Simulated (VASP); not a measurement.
# SmSb with r2SCAN + rVV10 + U: from relaxation to properties, part 2 of 11

Wanted: the relaxed cell of SmSb and its properties. The start is a cell from a database of measured crystal structures.

VASP 6.6.1, plane waves and PAW; the level of theory is named at each step.

So far: The structure; Magnetic order: ferromagnetic.

### Step 2. Magnetic order: ferromagnetic (continued)

Level of this step: r2SCAN with rVV10, DFT+U (Sm f 7 eV), spin-polarised from a ferromagnetic start (one magnetic atom a cell); plane waves and PAW (Sm, Sb) (VASP).

From OUTCAR (step 2):

```text
ion  position               nearest neighbor table
   1  0.500  0.500  0.500-   2 3.13   2 3.13   2 3.13   2 3.13   2 3.13   2 3.13
   2  0.000  0.000  0.000-   1 3.13   1 3.13   1 3.13   1 3.13   1 3.13   1 3.13

  LATTYP: Found a face centered cubic cell.
 ALAT       =     6.2680000000

 Subroutine GETGRP returns: Found 48 space group operations
 (whereof 48 operations were pure point group operations)

The static configuration has the point symmetry O_h .

 Found     16 irreducible k-points:

   k-points           NKPTS =     16   k-points in BZ     NKDIM =     16   number of bands    NBANDS=     20

   dimension x,y,z NGX =    32 NGY =   32 NGZ =   32
   dimension x,y,z NGXF=    64 NGYF=   64 NGZF=   64

   ENCUT  =  450.0 eV  33.07 Ry    5.75 a.u.   7.67  7.67  7.67*2*pi/ulx,y,z

   NELECT =      21.0000    total number of electrons

 k-points in reciprocal lattice and weights: Automatic mesh
   0.00000000  0.00000000  0.00000000       0.005
   0.16666667  0.00000000  0.00000000       0.037
   0.33333333  0.00000000  0.00000000       0.037
   0.50000000  0.00000000  0.00000000       0.019
   0.16666667  0.16666667  0.00000000       0.028
   0.33333333  0.16666667  0.00000000       0.111
   0.50000000  0.16666667  0.00000000       0.111
  -0.33333333  0.16666667  0.00000000       0.111
  -0.16666667  0.16666667  0.00000000       0.056
[...]
-0.33333333  0.33333333  0.16666667       0.111
  -0.33333333  0.50000000  0.16666667       0.056

atom =   1  type =  1  l = 3

 onsite density matrix

spin component  1

  0.9347  0.0000 -0.0336 -0.0000 -0.0000 -0.0000  0.0000
  0.0000 -0.0001 -0.0000 -0.0000  0.0000  0.0000  0.0000
 -0.0336 -0.0000  0.9521 -0.0000 -0.0000 -0.0000  0.0000
 -0.0000 -0.0000 -0.0000  0.9087 -0.0000 -0.0000  0.0000
 -0.0000  0.0000 -0.0000 -0.0000  0.9521  0.0000  0.0336
 -0.0000  0.0000 -0.0000 -0.0000  0.0000  0.9782 -0.0000
  0.0000  0.0000  0.0000  0.0000  0.0336 -0.0000  0.9347

spin component  2

  0.0013 -0.0000  0.0004 -0.0000  0.0000 -0.0000  0.0000
 -0.0000  0.0001 -0.0000  0.0000 -0.0000  0.0000  0.0000
  0.0004 -0.0000  0.0011 -0.0000 -0.0000  0.0000 -0.0000
 -0.0000  0.0000 -0.0000  0.0016  0.0000  0.0000  0.0000
  0.0000 -0.0000 -0.0000  0.0000  0.0011  0.0000 -0.0004
 -0.0000  0.0000  0.0000  0.0000  0.0000  0.0007 -0.0000
  0.0000  0.0000 -0.0000  0.0000 -0.0004 -0.0000  0.0013

 occupancies and eigenvectors

  o = -0.0001  v =  0.0000  1.0000  0.0000  0.0000  0.0000 -0.0000 -0.0000  0.0000  0.0000  0.0000  0.0000  0.0000  0.0000  0.0000      0.0000  0.0000  0.0000  0.0000  0.0000  0.0000  0.0000  0.0000  0.0000  0.0000  0.0000  0.0000  0.0000  0.0000
  o =  0.0001  v =  0.0000  0.0000  0.0000  0.0000  0.0000  0.0000  0.0000 -0.0000  1.0000  0.0000 -0.0000  0.0000 -0.0000 -0.0000      0.0000  0.0000  0.0000  0.0000  0.0000  0.0000  0.0000  0.0000  0.0000  0.0000  0.0000  0.0000  0.0000  0.0000
  o =  0.0007  v =  0.0000  0.0000  0.0000  0.0000  0.0000  0.0000  0.0000 -0.0099 -0.0000  0.0128 -0.0000  0.7905  0.0001  0.6123      0.0000  0.0000  0.0000  0.0000  0.0000  0.0000  0.0000  0.0000  0.0000  0.0000  0.0000  0.0000  0.0000  0.0000
  o =  0.0007  v =  0.0000  0.0000  0.0000  0.0000  0.0000  0.0000  0.0000  0.6123  0.0000 -0.7905 -0.0000  0.0128  0.0001  0.0099      0.0000  0.0000  0.0000  0.0000  0.0000  0.0000  0.0000  0.0000  0.0000  0.0000  0.0000  0.0000  0.0000  0.0000
  o =  0.0007  v =  0.0000  0.0000  0.0000  0.0000  0.0000  0.0000  0.0000  0.0001 -0.0000 -0.0001  0.0000  0.0001 -1.0000  0.0000      0.0000  0.0000  0.0000  0.0000  0.0000  0.0000  0.0000  0.0000  0.0000  0.0000  0.0000  0.0000  0.0000  0.0000
  o =  0.0016  v =  0.0000  0.0000  0.0000  0.0000  0.0000  0.0000  0.0000 -0.0001 -0.0000 -0.0001 -1.0000 -0.0000 -0.0000  0.0000      0.0000  0.0000  0.0000  0.0000  0.0000  0.0000  0.0000  0.0000  0.0000  0.0000  0.0000  0.0000  0.0000  0.0000
  o =  0.0016  v =  0.0000  0.0000  0.0000  0.0000  0.0000  0.0000  0.0000  0.7906 -0.0000  0.6124 -0.0001  0.0001 -0.0000 -0.0001      0.0000  0.0000  0.0000  0.0000  0.0000  0.0000  0.0000  0.0000  0.0000  0.0000  0.0000  0.0000  0.0000  0.0000
  o =  0.0016  v =  0.0000  0.0000  0.0000  0.0000  0.0000  0.0000  0.0000  0.0001 -0.0000  0.0001  0.0000 -0.6124 -0.0000  0.7906      0.0000  0.0000  0.0000  0.0000  0.0000  0.0000  0.0000  0.0000  0.0000  0.0000  0.0000  0.0000  0.0000  0.0000
  o =  0.9087  v =  0.0001 -0.0000  0.0001  0.9999 -0.0062 -0.0000  0.0080  0.0000  0.0000  0.0000  0.0000  0.0000  0.0000  0.0000      0.0000  0.0000  0.0000  0.0000  0.0000  0.0000  0.0000  0.0000  0.0000  0.0000  0.0000  0.0000  0.0000  0.0000
  o =  0.9087  v =  0.7906 -0.0000  0.6124 -0.0001  0.0030  0.0000 -0.0039  0.0000  0.0000  0.0000  0.0000  0.0000  0.0000  0.0000      0.0000  0.0000  0.0000  0.0000  0.0000  0.0000  0.0000  0.0000  0.0000  0.0000  0.0000  0.0000  0.0000  0.0000
  o =  0.9087  v = -0.0039 -0.0000 -0.0030  0.0101  0.6123  0.0000 -0.7905  0.0000  0.0000  0.0000  0.0000  0.0000  0.0000  0.0000      0.0000  0.0000  0.0000  0.0000  0.0000  0.0000  0.0000  0.0000  0.0000  0.0000  0.0000  0.0000  0.0000  0.0000
  o =  0.9782  v =  0.0031  0.0000 -0.0039  0.0000 -0.7896 -0.0496 -0.6116  0.0000  0.0000  0.0000  0.0000  0.0000  0.0000  0.0000      0.0000  0.0000  0.0000  0.0000  0.0000  0.0000  0.0000  0.0000  0.0000  0.0000  0.0000  0.0000  0.0000  0.0000
  o =  0.9782  v = -0.6124 -0.0000  0.7906 -0.0000 -0.0039 -0.0003 -0.0030  0.0000  0.0000  0.0000  0.0000  0.0000  0.0000  0.0000      0.0000  0.0000  0.0000  0.0000  0.0000  0.0000  0.0000  0.0000  0.0000  0.0000  0.0000  0.0000  0.0000  0.0000
  o =  0.9782  v = -0.0000  0.0000  0.0000  0.0000 -0.0392  0.9988 -0.0304  0.0000  0.0000  0.0000  0.0000  0.0000  0.0000  0.0000      0.0000  0.0000  0.0000  0.0000  0.0000  0.0000  0.0000  0.0000  0.0000  0.0000  0.0000  0.0000  0.0000  0.0000

 average (electrostatic) potential at core
       1 -44.0444       2 -92.1566

 E-fermi :   3.9265

 spin component 1
 k-point     1 :       0.0000    0.0000    0.0000
  band No.  band energies     occupation
    ...
      7       2.1451      1.00000
      8       2.1451      1.00000
      9       3.1214      1.00000
     10       3.1214      1.00000
     11       3.1216      1.00000
     12       5.7994      0.00000
     13       5.7994      0.00000
     14       5.7995      0.00000
     15       6.5804      0.00000
     16       6.5804      0.00000
    ...

 k-point     2 :       0.1667    0.0000    0.0000
  band No.  band energies     occupation
    ...
      7       2.1281      1.00000
      8       2.1458      1.00000
      9       2.8258      1.00000
     10       3.0987      1.00000
     11       3.0988      1.00000
     12       4.2601      0.00000
     13       4.6602      0.00000
     14       4.6603      0.00000
     15       7.0521      0.00000
     16       7.0522      0.00000
    ...

 k-point     3 :       0.3333    0.0000    0.0000
  band No.  band energies     occupation
    ...
     10       2.9920      1.00000
     11       2.9920      1.00000
     12       3.5690      1.00000
     13       3.7377      1.00000
     14       3.7379      1.00000
     15       7.6699      0.00000
     16       8.1000      0.00000
     17       8.1001      0.00000
     18      10.5778      0.00000
     19      11.1302      0.00000
    ...

 k-point     4 :       0.5000    0.0000    0.0000
  band No.  band energies     occupation
    ...
     10       2.8677      1.00000
     11       2.8677      1.00000
     12       3.4835      1.00000
     13       3.5042      1.00000
     14       3.5044      1.00000
     15       8.7323      0.00000
     16       8.9915      0.00000
     17       8.9917      0.00000
     18       9.2460      0.00000
     19      10.8242      0.00000
    ...

 k-point     5 :       0.1667    0.1667    0.0000
  band No.  band energies     occupation
    ...
      8       2.1285      1.00000
      9       2.6117      1.00000
     10       3.1366      1.00000
     11       3.1366      1.00000
     12       3.9223      0.54739
     13       4.9572      0.00000
     14       4.9572      0.00000
     15       5.9332      0.00000
     16       7.5183      0.00000
     17       8.1702      0.00000
    ...

 k-point     6 :       0.3333    0.1667    0.0000
  band No.  band energies     occupation
    ...
      9       2.1201      1.00000
     10       3.0643      1.00000
     11       3.1435      1.00000
     12       3.5930      1.00000
     13       3.9020      0.75593
     14       4.2053      0.00000
     15       6.3713      0.00000
     16       8.2750      0.00000
     17       8.7088      0.00000
     18       9.6687      0.00000
    ...

  Total        2.4461783      2.4461783      2.4461783     -0.0000000      0.0000000      0.0000000
  in kB       63.6607463     63.6607463     63.6607463     -0.0000000      0.0000000      0.0000000
  external PRESSURE =      63.6607463 kB  Pullay stress =       0.0000000 kB

  energy-cutoff  :      450.00
  volume of cell :       61.56
      direct lattice vectors                 reciprocal lattice vectors
     0.000000000  3.134000000  3.134000000    -0.159540523  0.159540523  0.159540523
     3.134000000  0.000000000  3.134000000     0.159540523 -0.159540523  0.159540523
     3.134000000  3.134000000  0.000000000     0.159540523  0.159540523 -0.159540523

 POSITION                                       TOTAL-FORCE (eV/Angst)
 -----------------------------------------------------------------------------------
      3.13400      3.13400      3.13400        -0.000000     -0.000000      0.000000
      0.00000      0.00000      0.00000         0.000000      0.000000     -0.000000
 -----------------------------------------------------------------------------------
    total drift:                               -0.000000     -0.000000      0.000000

  FREE ENERGIE OF THE ION-ELECTRON SYSTEM (eV)
  ---------------------------------------------------
  free  energy   TOTEN  =       -62.5845513314 eV

  energy  without entropy=      -62.5795023854  energy(sigma->0) =      -62.58202686

 total charge
# of ion       s       p       d       f       tot
--------------------------------------------------
    1        2.049   5.729   0.372   5.661  13.811
    2        1.131   1.419   0.011   0.000   2.561
--------------------------------------------------
tot          3.180   7.148   0.383   5.661  16.372

 magnetization (x)
# of ion       s       p       d       f       tot
--------------------------------------------------
    1       -0.031  -0.164   0.054   5.647   5.505
    2       -0.013  -0.042   0.002   0.000  -0.053
--------------------------------------------------
tot         -0.044  -0.207   0.056   5.647   5.453

[... 6 further parts left out ...]
```

The k-mesh is coarse for a metal. DFT+U on an f shell has many metastable occupations, and no search among them was made. The PAW data sets were made with PBE, which is usual practice but a small mismatch for other functionals. At this level the cell is under a pressure of 6.4 GPa, so at these settings it is away from equilibrium.

Numbers from this step:

| Item | Value |
| --- | --- |
| SCF cycles | 34 |
| electrons | 21 |
| bands | 20 |
| irreducible k-points | 16 |
| symmetry operations | 48 |
| free energy (TOTEN) | -62.5846 eV |
| energy at zero smearing | -62.5820 eV |
| Fermi energy | 3.926 eV |
| pressure | 6.366 GPa |
| moment of the cell, from the last line of the log | 5.787 μB |
| metallic | yes |

Spin moment in the PAW sphere by atom:

```csv
atom,spin moment in the PAW sphere (μB)
Sm1,5.50
Sb2,-0.05
```

The run ends ferromagnetic with a largest moment of 5.50 μB, and the mesh shows no gap.

Measured cost of this study's runs, whether or not they are used above (VASP, r2SCAN+U+rVV10, spin-polarised, SmSb, cutoff 450 eV), all on 4 MPI ranks of Intel Xeon Platinum 8488C (Sapphire Rapids), shared host:

| run | atoms | k-mesh | runs | wall time |
| --- | --- | --- | --- | --- |
| SCF | 2 | 6×6×6 | 1 | 2.8 min |
| SCF | 4 | 6×6×6 | 1 | 20 min |
| SCF | 4 | 5×5×4 | 1 | 5.5 min |
| cell relaxation | 4 | 5×5×4 | 2 | 12 to 23 min each |

(Continued in part 3 of 11.)

[Lines on the potential files, build, host, timing and source positions are cut from VASP's logs without a mark.]

[Logs are printed without paths, hosts, clocks, repeated set-up lines and the standing remarks that a program may print on its own settings, such as how far it seeks lower states.]

[Hosts, paths, dates, database ids (printed as entryN), source tags and the programs' standing remarks are cut or masked in the printed files.]

[A measured line is paired with the nearest computed mode of its activity, which favours agreement.]

[In band tables of VASP the shares of atoms and orbitals are scaled to a sum of 1 inside the atoms' spheres.]
